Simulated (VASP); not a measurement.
# CuS (Imm2) in VASP: a series of runs

Runs on CuS. Level: PBEsol+D3(BJ). Tasks: single point.

Program: VASP 6.6.1. These are calculated values, not measurements. Logs are shortened: lines on timing, memory, paths and dates and some standing lists are left out, and cuts for length are marked.

## Step 1: The cell of the first run

Symmetry: Imm2, No. 44, orthorhombic system. The conventional cell has a = 3.649 Å, b = 3.649 Å, c = 5.160 Å, α = 90.00°, β = 90.00°, γ = 90.00°. Within 2.9 Å of Cu (site symmetry mm2) lie 4 S at 2.21 to 2.26 Å. S (site symmetry mm2) has 4 Cu at 2.21 to 2.26 Å within 2.9 Å.

## Step 2: Single point, PBEsol+D3(BJ)

Contents of INCAR:

```
SYSTEM = CuS
PREC = Accurate ; ENCUT = 520
EDIFF = 1E-7 ; ISMEAR = -1
SIGMA = 0.1 ; LREAL = .FALSE.
LASPH = .TRUE. ; NELM = 100
ALGO = Normal ; ISIF = 2
LWAVE = .FALSE. ; LCHARG = .TRUE.
GGA = PS ; IVDW = 12
LELF = .TRUE. ; LVHAR = .TRUE.
NBANDS = 16
```

Contents of KPOINTS:

```
regular mesh
0
G
  10 10 10
  0 0 0
```

Contents of POSCAR:

```
CuS
1.0
    0.0000000000      2.5800300000      2.5800300000
    2.5800300000      0.0000000000      2.5800300000
    2.5800300000      2.5800300000      0.0000000000
Cu S
1 1
Direct
    0.2403101902      0.2596898098      0.2403101902
    0.0000000000      0.0000000000      0.0000000000
```

Potentials or basis: VASP PAW PBE potentials, release 64 (Cu, S).

Command:

```console
$ cat potpaw_PBE.64/Cu/POTCAR potpaw_PBE.64/S/POTCAR > POTCAR
$ mpirun -np 1 vasp_std > vasp.out
```

OUTCAR:

```text
SYSTEM = CuS
   PREC = Accurate
   ENCUT = 520
   EDIFF = 1E-7
   ISMEAR = -1
   LREAL = .FALSE.
   LASPH = .TRUE.
   NELM = 100
   ISIF = 2
   GGA = PS
   IVDW = 12
 IVDW          = 12

 ion  position               nearest neighbor table
   1  0.240  0.260  0.240-   2 2.21   2 2.21   2 2.26   2 2.26
   2  0.000  0.000  0.000-   1 2.21   1 2.21   1 2.26   1 2.26

  LATTYP: Found a face centered cubic cell.
 ALAT       =     5.1600600000

  Lattice vectors:

 A1 = (   0.0000000000,   2.5800300000,   2.5800300000)
 A2 = (   2.5800300000,   0.0000000000,   2.5800300000)
 A3 = (   2.5800300000,   2.5800300000,   0.0000000000)

Analysis of symmetry for initial positions (statically):
=====================================================================
 Subroutine PRICEL returns:
 Original cell was already a primitive cell.

 Routine SETGRP: Setting up the symmetry group for a
 face centered cubic supercell.

 Subroutine GETGRP returns: Found  4 space group operations
 (whereof  4 operations were pure point group operations)
 out of a pool of 48 trial point group operations.

The static configuration has the point symmetry C_2v.

Analysis of symmetry for dynamics (positions and initial velocities):
=====================================================================
 Subroutine PRICEL returns:
 Original cell was already a primitive cell.

 Routine SETGRP: Setting up the symmetry group for a
 face centered cubic supercell.

 Subroutine GETGRP returns: Found  4 space group operations
 (whereof  4 operations were pure point group operations)
 out of a pool of 48 trial point group operations.

The dynamic configuration has the point symmetry C_2v.

 Subroutine INISYM returns: Found  4 space group operations
 (whereof  4 operations are pure point group operations),
 and found     1 'primitive' translations

----------------------------------------------------------------------------------------

                                     Primitive cell

  volume of cell :      34.3482

  direct lattice vectors                    reciprocal lattice vectors
     0.000000000  2.580030000  2.580030000    -0.193796196  0.193796196  0.193796196
     2.580030000  0.000000000  2.580030000     0.193796196 -0.193796196  0.193796196
     2.580030000  2.580030000  0.000000000     0.193796196  0.193796196 -0.193796196

  length of vectors
     3.648713417  3.648713417  3.648713417     0.335664858  0.335664858  0.335664858

  position of ions in fractional coordinates (direct lattice)
     0.240310190  0.259689810  0.240310190
     0.000000000  0.000000000  0.000000000

  ion indices of the primitive-cell ions
   primitive index   ion index
                 1           1
                 2           2

----------------------------------------------------------------------------------------

 KPOINTS: regular mesh

Automatic generation of k-mesh.
 Grid dimensions read from file:
 generate k-points for:   10   10   10

 Generating k-lattice:

  Cartesian coordinates                     Fractional coordinates (reciprocal lattice)
    -0.019379620  0.019379620  0.019379620     0.100000000  0.000000000  0.000000000
     0.019379620 -0.019379620  0.019379620     0.000000000  0.100000000  0.000000000
     0.019379620  0.019379620 -0.019379620     0.000000000  0.000000000  0.100000000

  Length of vectors
     0.033566486  0.033566486  0.033566486

  Shift w.r.t. Gamma in fractional coordinates (k-lattice)
     0.000000000  0.000000000  0.000000000

 Subroutine IBZKPT returns following result:
 ===========================================

 Found    171 irreducible k-points:

 Following reciprocal coordinates:
            Coordinates               Weight
  0.000000  0.000000  0.000000      1.000000
  0.100000  0.000000  0.000000      4.000000
  0.000000  0.100000  0.000000      4.000000
  0.200000  0.000000  0.000000      4.000000
  0.000000  0.200000  0.000000      4.000000
  0.300000  0.000000  0.000000      4.000000
[... 16 lines left out ...]
  0.000000  0.400000  0.100000      8.000000
  0.100000  0.000000  0.400000      4.000000
 [... further k-points ...]
   k-points           NKPTS =    171   k-points in BZ     NKDIM =    171   number of bands    NBANDS=     16
   number of dos      NEDOS =    301   number of ions     NIONS =      2
   total plane-waves  NPLWV =  21952
   dimension x,y,z NGX =    28 NGY =   28 NGZ =   28
   dimension x,y,z NGXF=    56 NGYF=   56 NGZF=   56
   ions per type =               1   1
   NGX,Y,Z   is equivalent  to a cutoff of  12.76, 12.76, 12.76 a.u.
   NGXF,Y,Z  is equivalent  to a cutoff of  25.52, 25.52, 25.52 a.u.
 SYSTEM =  CuS
   PREC   = accura    normal or accurate (medium, high low for compatibility)
   ISTART =      0    job   : 0-new  1-cont  2-samecut
   ICHARG =      2    charge: 1-file 2-atom 10-const
   ISPIN  =      1    spin polarized calculation?
   LNONCOLLINEAR =      F non collinear calculations
   LSORBIT =      F    spin-orbit coupling
   LASPH  =      T    aspherical Exc in radial PAW
   ENCUT  =  520.0 eV  38.22 Ry    6.18 a.u.   6.78  6.78  6.78*2*pi/ulx,y,z
   NELM   =    100;   NELMIN=  2; NELMDL= -5     # of ELM steps
   EDIFF  = 0.1E-06   stopping-criterion for ELM
   LREAL  =      F    real-space projection
   EDIFFG = 0.1E-05   stopping-criterion for IOM
   NSW    =      0    number of steps for IOM
   IBRION =     -1    ionic relax: 0-MD 1-quasi-New 2-CG
   NFREE  =      0    steps in history (QN), initial steepest desc. (CG)
   ISIF   =      2    stress and relaxation
   ISYM   =      2    0-nonsym 1-usesym 2-fastsym
   POTIM  = 0.5000    time-step for ionic-motion
   TEBEG  =    0.0;   TEEND  =   0.0 temperature during run
   PSTRESS=    0.0 pullay stress
   NELECT =      17.0000    total number of electrons
   NUPDOWN=      -1.0000    fix difference up-down
   EMIN   =  10.00;   EMAX   =-10.00  energy-range for DOS
   EFERMI =   0.00;   METHOD = LEGACY
   ISMEAR =    -1;   SIGMA  =   0.10  broadening in eV -4-tet -1-fermi 0-gaus
   EFERMI_NEDOS =   21; number of points for ismear=-14 and -15
   IALGO  =     38    algorithm
   IMIX   =      4    mixing-type and parameters
     AMIX     =   0.40;   BMIX     =  1.00
     AMIX_MAG =   1.60;   BMIX_MAG =  1.00
  volume/ion in A,a.u.               =      17.17       115.90
  Fermi-wavevector in a.u.,A,eV,Ry     =   1.294960  2.447120 22.815904  1.676922
  Thomas-Fermi vector in A             =   2.426510
   LORBIT       =      0    0 simple, 1 ext, 2 COOP (PROOUT), +10 PAW based schemes
   GGA     = PS    functional components
   LHFCALC =     F    Hartree Fock is set to
   AEXX    =    0.0000 exact exchange contribution
   IVDW    =    12    specifies the selected vdW correction
   LEPSILON=     F    determine dielectric tensor
   LRPA    =     F    only Hartree local field effects (RPA)
 non-spin polarized calculation
  energy-cutoff  :      520.00
  volume of cell :       34.35
 maximum number of plane-waves:       941
   NGX = 13   NGY = 13   NGZ = 13

 number of electron      17.0000012 magnetization

 Free energy of the ion-electron system (eV)
  ---------------------------------------------------
  ext. energy  EPLUGINS =         0.00000000
  ---------------------------------------------------
  free energy    TOTEN  =        -9.13115978 eV

  energy without entropy =       -9.07910578  energy(sigma->0) =       -9.10513278

 E-fermi :   4.5015     XC(G=0): -10.5005

 val. band max:        4.4994449165   @ k =   0.4000   0.3000   0.4000
 cond. band min:       4.5117039643   @ k =   0.1000   0.0000   0.4000
 fundamental gap:      0.0122590478
 Fermi energy:         4.5015373843

 k-point     1 :       0.0000    0.0000    0.0000
  band No.  band energies     occupation
      1      -9.3970      2.00000
      2       0.1274      2.00000
      3       0.2123      2.00000
      4       0.3080      2.00000
      5       1.8310      2.00000
      6       1.8371      2.00000
[... 8 lines left out ...]
     15      17.1660      0.00000
     16      18.3864      0.00000

 k-point     2 :       0.1000    0.0000    0.0000
  band No.  band energies     occupation
      1      -9.3076      2.00000
      2       0.1497      2.00000
      3       0.1509      2.00000
      4       0.2807      2.00000
      5       1.8255      2.00000
      6       1.8337      2.00000
[... 8 lines left out ...]
     15      16.6811      0.00000
     16      18.7769      0.00000

 k-point     3 :       0.0000    0.1000    0.0000
  band No.  band energies     occupation
      1      -9.3064      2.00000
      2       0.0407      2.00000
      3       0.2235      2.00000
      4       0.3313      2.00000
      5       1.8243      2.00000
      6       1.8283      2.00000
[... 8 lines left out ...]
     15      16.6641      0.00000
     16      18.7485      0.00000

 k-point     4 :       0.2000    0.0000    0.0000
  band No.  band energies     occupation
      1      -9.0593      2.00000
      2      -0.1357      2.00000
      3       0.2103      2.00000
      4       0.3092      2.00000
      5       1.8201      2.00000
      6       1.8352      2.00000
[... 8 lines left out ...]
     15      16.2298      0.00000
     16      18.2021      0.00000
[... 324 lines left out ...]
 k-point    22 :       0.4000    0.1000    0.0000
  band No.  band energies     occupation
      1      -8.4398      2.00000
      2      -0.8007      2.00000
      3       0.2841      2.00000
      4       0.3829      2.00000
      5       1.8177      2.00000
      6       1.9310      2.00000
[... 8 lines left out ...]
     15      18.2811      0.00000
     16      18.5161      0.00000

 k-point    23 :       0.0000    0.4000    0.1000
  band No.  band energies     occupation
      1      -8.4253      2.00000
      2      -0.8896      2.00000
      3       0.4277      2.00000
      4       0.4705      2.00000
      5       1.8012      2.00000
      6       1.8952      2.00000
[... 8 lines left out ...]
     15      18.2470      0.00000
     16      18.5395      0.00000

 k-point    24 :       0.1000    0.0000    0.4000
  band No.  band energies     occupation
      1      -8.4388      2.00000
      2      -0.8097      2.00000
      3       0.3358      2.00000
      4       0.3565      2.00000
      5       1.8355      2.00000
      6       1.9036      2.00000
[... 8 lines left out ...]
     15      18.2126      0.00000
     16      18.5727      0.00000

 [... further k-points ...]

------------------------ aborting loop because EDIFF is reached ----------------------------------------

 Edisp (eV)   -0.62856

 E8    (eV) :    -0.3875

  FORCE on cell =-STRESS in cart. coord.  units (eV):
  Direction    XX          YY          ZZ          XY          YZ          ZX
  --------------------------------------------------------------------------------------
  -------------------------------------------------------------------------------------
  Total      -0.92461    -0.94615    -0.92461     0.00000    -0.00000     0.34780
  in kB     -43.12847   -44.13324   -43.12847     0.00000    -0.00000    16.22303
  external pressure =      -43.46 kB  Pullay stress =        0.00 kB

 VOLUME and BASIS-vectors are now :
 -----------------------------------------------------------------------------
  energy-cutoff  :      520.00
  volume of cell :       34.35
      direct lattice vectors                 reciprocal lattice vectors
     0.000000000  2.580030000  2.580030000    -0.193796196  0.193796196  0.193796196
     2.580030000  0.000000000  2.580030000     0.193796196 -0.193796196  0.193796196
     2.580030000  2.580030000  0.000000000     0.193796196  0.193796196 -0.193796196

 POSITION                                       TOTAL-FORCE (eV/Angst)
 -----------------------------------------------------------------------------------
      1.29001      1.24002      1.29001         0.000000      0.304468      0.000000
      0.00000      0.00000      0.00000        -0.000000     -0.304468     -0.000000
 -----------------------------------------------------------------------------------
    total drift:                               -0.000001      0.000714     -0.000001

  FREE ENERGIE OF THE ION-ELECTRON SYSTEM (eV)
  ---------------------------------------------------
  free  energy   TOTEN  =        -9.7597196107 eV

  energy  without entropy=       -9.7076656095  energy(sigma->0) =       -9.73369261
```

Wall time 3.2 min (1 thread of Intel Xeon 8259CL, shared host); peak memory 0.24 GiB.

What came out:

```
Free energy                : -9.7597 eV
Pressure                   : -4.3 GPa
Largest force              : 0.304 eV/Å
Band gap on the k mesh     : zero (an odd number of electrons rules out a gap without spin polarisation)
Dispersion energy per atom : -0.314 eV
```

Forces on the atoms (eV/Å):
```
Cu   0.000  0.304  0.000
S    0.000 -0.304  0.000
```

Stress tensor (GPa, compression positive):
```
-4.31  0.00  1.62
 0.00 -4.41  0.00
 1.62  0.00 -4.31
```

Caveat: the cell stands under tension; the PAW data sets were made with another functional, which shifts forces and pressure a little.

(Continued in part 2 of 2.)
